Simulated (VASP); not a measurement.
# CuSi31 (a cell with a defect) in VASP: single point with PBE

Aim: the single point of CuSi31 (a cell with a defect) with PBE.

Everything below comes from runs of VASP 6.6.1. Logs are shortened: lines on timing, memory, paths and dates and some standing lists are left out, and cuts for length are marked.

### 1 The cell of the first run

The cell holds a defect, 32 atoms: a = 9.474 Å, b = 9.474 Å, c = 9.474 Å, α = 109.47°, β = 109.47°, γ = 109.47°.

### 2 Single point, PBE

Contents of INCAR:

```
SYSTEM = CuSi31
PREC     = Accurate       ! precision mode
ENCUT    = 520            ! plane-wave cutoff, eV
EDIFF    = 1E-6           ! SCF threshold, eV
ISMEAR   = -1             ! smearing method
SIGMA    = 0.01           ! smearing width, eV
LREAL    = Auto         
LASPH    = .True.         ! aspherical terms in the spheres
NELM     = 120            ! most SCF steps
ALGO     = Normal         ! electronic algorithm
ISIF     = 2              ! what is computed and relaxed
LWAVE    = .False.        ! write WAVECAR
LCHARG   = .False.        ! write CHGCAR
GGA      = PE             ! functional
NBANDS   = 90             ! bands
GGA_COMPAT= .False.
```

Contents of KPOINTS:

```
Automatic mesh
0
Gamma
  1 1 1
  0.25 0.25 0.25
```

Contents of POSCAR:

```
CuSi31
1.0
   -5.4697269702      5.4697269702      5.4697269702
    5.4697269702     -5.4697269702      5.4697269702
    5.4697269702      5.4697269702     -5.4697269702
Si Cu
31 1
Direct
    0.0020255158      0.0011892008      0.2509359786
    0.0067683863      0.2561718985      0.0060310055
   -0.0063265734      0.4999435334      0.7491407202
   -0.0015719843      0.7495421192      0.4989625148
    0.2450061019     -0.0044161438     -0.0043051605
    0.2500348000      0.2517020551      0.7495390121
    0.2626602430      0.5101196300      0.5175489772
    0.2505815028      0.7451778090      0.2512557497
    0.5007943386      0.0058030876      0.7501505356
    0.4922584929      0.2456310979      0.4829636114
    0.5079588488      0.4912443926      0.2530039297
    0.4996998707      0.7500623173      0.0048206913
    0.7503636147      0.0001268751      0.5014610822
    0.7554302136      0.2513778928      0.2503700180
    0.7498885865      0.5013779980     -0.0056189317
    0.7378051683      0.7556924434      0.7474645786
    0.0002273056      0.0006567184      0.5002125906
    0.0126918638      0.2568206223      0.2581394656
    0.0002291479      0.5006574948      0.0001891352
   -0.0122105205      0.7461432506      0.7439772647
    0.2463347637     -0.0090904152      0.2444748665
    0.2527613335      0.2495922800      0.0006024645
    0.2463147921      0.5025409168      0.7559814094
    0.2518215078      0.7517593035      0.5038646543
    0.5002334475      0.0006800842      0.0002450471
    0.4984444623      0.2551299000      0.7423391144
    0.5019618542      0.7445404955      0.2564162076
    0.7542412300      0.0104359898      0.7561261886
    0.7476500666      0.2485721420      0.4966184668
    0.7540113991      0.4987814458      0.2442893729
    0.7487536701      0.7528324268     -0.0001343229
    0.5005807163      0.5007508941      0.5002873657
```

Potentials or basis: VASP PAW PBE potentials, release 64 (Si, Cu).

Run with:

```sh
cat potpaw_PBE.64/Si/POTCAR potpaw_PBE.64/Cu/POTCAR > POTCAR
mpirun -np 1 vasp_std > vasp.out
```

OUTCAR:

```text
SYSTEM = CuSi31
   PREC = Accurate
   ENCUT = 520
   EDIFF = 1E-6
   ISMEAR = -1
   LREAL = Auto
   LASPH = .True.
   NELM = 120
   ISIF = 2
   GGA = PE

 ion  position               nearest neighbor table
   1  0.002  0.001  0.251-  18 2.37  21 2.37  17 2.37  31 2.38
   2  0.007  0.256  0.006-  19 2.36  28 2.36  18 2.37  22 2.37
   3  0.994  0.500  0.749-  19 2.36  23 2.36  20 2.37  29 2.37
   4  0.998  0.750  0.499-  20 2.37  30 2.37  17 2.37  24 2.38
   5  0.245  0.996  0.996-  22 2.37  21 2.37  25 2.39  20 2.40
   6  0.250  0.252  0.750-  26 2.37  17 2.37  23 2.37  22 2.38
[... 24 lines left out ...]
  31  0.749  0.753  1.000-  12 2.37  16 2.37  15 2.37   1 2.38
  32  0.501  0.501  0.500-  16 2.34  11 2.34  10 2.34   7 2.34

  LATTYP: Found a body centered cubic cell.
 ALAT       =    10.9394539404

  Lattice vectors:

 A1 = (  -5.4697269702,   5.4697269702,   5.4697269702)
 A2 = (   5.4697269702,  -5.4697269702,   5.4697269702)
 A3 = (   5.4697269702,   5.4697269702,  -5.4697269702)

Analysis of symmetry for initial positions (statically):
=====================================================================
 Subroutine PRICEL returns:
 Original cell was already a primitive cell.

 Routine SETGRP: Setting up the symmetry group for a
 body centered cubic supercell.

 Subroutine GETGRP returns: Found  1 space group operations
 (whereof  1 operations were pure point group operations)
 out of a pool of 48 trial point group operations.

The static configuration has the point symmetry C_1 .

Analysis of symmetry for dynamics (positions and initial velocities):
=====================================================================
 Subroutine PRICEL returns:
 Original cell was already a primitive cell.

 Routine SETGRP: Setting up the symmetry group for a
 body centered cubic supercell.

 Subroutine GETGRP returns: Found  1 space group operations
 (whereof  1 operations were pure point group operations)
 out of a pool of 48 trial point group operations.

The dynamic configuration has the point symmetry C_1 .

 Subroutine INISYM returns: Found  1 space group operations
 (whereof  1 operations are pure point group operations),
 and found     1 'primitive' translations

----------------------------------------------------------------------------------------

[... 131 lines left out ...]
   NSW    =      0    number of steps for IOM
   IBRION =     -1    ionic relax: 0-MD 1-quasi-New 2-CG
   NFREE  =      0    steps in history (QN), initial steepest desc. (CG)
   ISIF   =      2    stress and relaxation
   ISYM   =      2    0-nonsym 1-usesym 2-fastsym
   POTIM  = 0.5000    time-step for ionic-motion
   TEBEG  =    0.0;   TEEND  =   0.0 temperature during run
   PSTRESS=    0.0 pullay stress
   NELECT =     135.0000    total number of electrons
   NUPDOWN=      -1.0000    fix difference up-down
   EMIN   =  10.00;   EMAX   =-10.00  energy-range for DOS
   EFERMI =   0.00;   METHOD = LEGACY
   ISMEAR =    -1;   SIGMA  =   0.01  broadening in eV -4-tet -1-fermi 0-gaus
   EFERMI_NEDOS =   21; number of points for ismear=-14 and -15
   IALGO  =     38    algorithm
   IMIX   =      4    mixing-type and parameters
     AMIX     =   0.40;   BMIX     =  1.00
     AMIX_MAG =   1.60;   BMIX_MAG =  1.00
  volume/ion in A,a.u.               =      20.46       138.04
  Fermi-wavevector in a.u.,A,eV,Ry     =   0.967239  1.827817 12.728947  0.935551
  Thomas-Fermi vector in A             =   2.097108
   LORBIT       =      0    0 simple, 1 ext, 2 COOP (PROOUT), +10 PAW based schemes
   GGA     = PE    functional components
   LHFCALC =     F    Hartree Fock is set to
   AEXX    =    0.0000 exact exchange contribution
   IVDW    =     0    specifies the selected vdW correction
   LEPSILON=     F    determine dielectric tensor
   LRPA    =     F    only Hartree local field effects (RPA)
 non-spin polarized calculation
  energy-cutoff  :      520.00
  volume of cell :      654.57
 maximum number of plane-waves:     17604
 NGX is ok and might be reduce to    70
   NGX = 35   NGY = 35   NGZ = 35

 number of electron     135.0000012 magnetization

 Free energy of the ion-electron system (eV)
  ---------------------------------------------------
  ext. energy  EPLUGINS =         0.00000000
  ---------------------------------------------------
  free energy    TOTEN  =      -167.34860669 eV

  energy without entropy =     -167.33474333  energy(sigma->0) =     -167.34167501

 E-fermi :   5.7296     XC(G=0):  -9.3272

 val. band max:        5.5527431470   @ k =   0.2500   0.2500   0.2500
 cond. band min:       5.7295760925   @ k =   0.2500   0.2500   0.2500
 fundamental gap:      0.1768329456
 Fermi energy:         5.7295760356

 k-point     1 :       0.2500    0.2500    0.2500
  band No.  band energies     occupation
      1      -5.5011      2.00000
      2      -5.4867      2.00000
      3      -5.4763      2.00000
      4      -5.2353      2.00000
      5      -3.6553      2.00000
      6      -3.6396      2.00000
[... 71 lines left out ...]
     78       7.2602      0.00000
     79       7.2750      0.00000
 [bands above 79 left out]

------------------------ aborting loop because EDIFF is reached ----------------------------------------

  FORCE on cell =-STRESS in cart. coord.  units (eV):
  Direction    XX          YY          ZZ          XY          YZ          ZX
  --------------------------------------------------------------------------------------
  -------------------------------------------------------------------------------------
  Total        6.3276575     -6.9000043     -0.8596916      0.0709439     -0.0715488      0.0381754
  in kB       15.4880452    -16.8889639     -2.1042452      0.1736476     -0.1751281      0.0934411
  external PRESSURE =      -1.1683880 kB  Pullay stress =       0.0000000 kB

 VOLUME and BASIS-vectors are now :
 -----------------------------------------------------------------------------
  energy-cutoff  :      520.00
  volume of cell :      654.57
      direct lattice vectors                 reciprocal lattice vectors
    -5.469726970  5.469726970  5.469726970     0.000000000  0.091412241  0.091412241
     5.469726970 -5.469726970  5.469726970     0.091412241  0.000000000  0.091412241
     5.469726970  5.469726970 -5.469726970     0.091412241  0.091412241  0.000000000

 POSITION                                       TOTAL-FORCE (eV/Angst)
 -----------------------------------------------------------------------------------
      1.36798      1.37713     -1.35497         0.001752     -0.003455     -0.001766
      1.39716     -1.33118      1.40522        -0.001696      0.002555     -0.001120
      1.39703      6.79816      4.07208        -0.002252      0.002436      0.001844
      1.36785      4.09053      6.83173        -0.000591      0.002615      0.002082
      9.55163      1.34072      1.33951        -0.000458     -0.001981      0.002278
      4.10889      4.09065     -1.35541        -0.002160      0.000921      0.001545
[... 24 lines left out ...]
      5.49130      5.44668      2.74427        -0.000400     -0.000802     -0.001087
      2.73737      2.73550      2.74058         0.003425     -0.004444     -0.007107
 -----------------------------------------------------------------------------------
    total drift:                                0.000161     -0.002171      0.007009

  FREE ENERGIE OF THE ION-ELECTRON SYSTEM (eV)
  ---------------------------------------------------
  free  energy   TOTEN  =      -167.3486066945 eV

  energy  without entropy=     -167.3347433258  energy(sigma->0) =     -167.34167501
```

stdout:

```text
POSCAR found type information on POSCAR SiCu
 POSCAR found :  2 types and      32 ions
 scaLAPACK will be used
 LDA part: xc-table for (Slater+PW92), standard interpolation
 POSCAR, INCAR and KPOINTS ok, starting setup
 FFT: planning ... GRIDC
 FFT: planning ... GRID_SOFT
 FFT: planning ... GRID
 WAVECAR not read
 entering main loop
```

It took 3.3 min on 1 thread of Intel Xeon 8481C, shared host; peak memory 0.68 GiB.

Results:

```
Free energy            : -167.3486 eV
Pressure               : -0.1 GPa
Largest force          : 0.036 eV/Å
Band gap on the k mesh : zero (an odd number of electrons rules out a gap without spin polarisation)
```

Forces in eV/Å, atoms in the order of the input:
```
Si   0.002 -0.003 -0.002
Si  -0.002  0.003 -0.001
Si  -0.002  0.002  0.002
Si  -0.001  0.003  0.002
Si   0.000 -0.002  0.002
Si  -0.002  0.001  0.002
Si   0.015 -0.022 -0.015
Si   0.001 -0.002 -0.002
Si  -0.001  0.002 -0.003
Si  -0.021  0.025 -0.014
Si  -0.021 -0.020  0.018
Si  -0.003 -0.001  0.002
Si  -0.002 -0.001  0.001
Si  -0.002  0.002 -0.001
Si   0.000 -0.001  0.000
Si   0.013  0.024  0.024
Si   0.003  0.000  0.000
Si  -0.003 -0.004  0.007
Si   0.004  0.000  0.002
Si   0.002 -0.001 -0.005
Si   0.001  0.000 -0.003
Si   0.004  0.003 -0.001
Si  -0.001  0.000 -0.005
Si  -0.001  0.000 -0.005
Si   0.003 -0.002  0.002
Si   0.003  0.003  0.008
Si   0.003  0.000 -0.009
Si  -0.001 -0.003  0.003
Si   0.002 -0.003 -0.006
Si   0.004  0.003  0.003
Si   0.000 -0.001 -0.001
Cu   0.003 -0.004 -0.007
```

Stress tensor (GPa, compression positive):
```
 1.55  0.02  0.01
 0.02 -1.69 -0.02
 0.01 -0.02 -0.21
```

Caveat: the k points lie up to 0.81 Å⁻¹ apart, too coarse for converged energies and pressures of a metal; an odd number of electrons without spin polarisation forces a metal; a magnetic or distorted state may lie lower.

The gap in the log of VASP goes by the Fermi energy; the results here count the filled bands.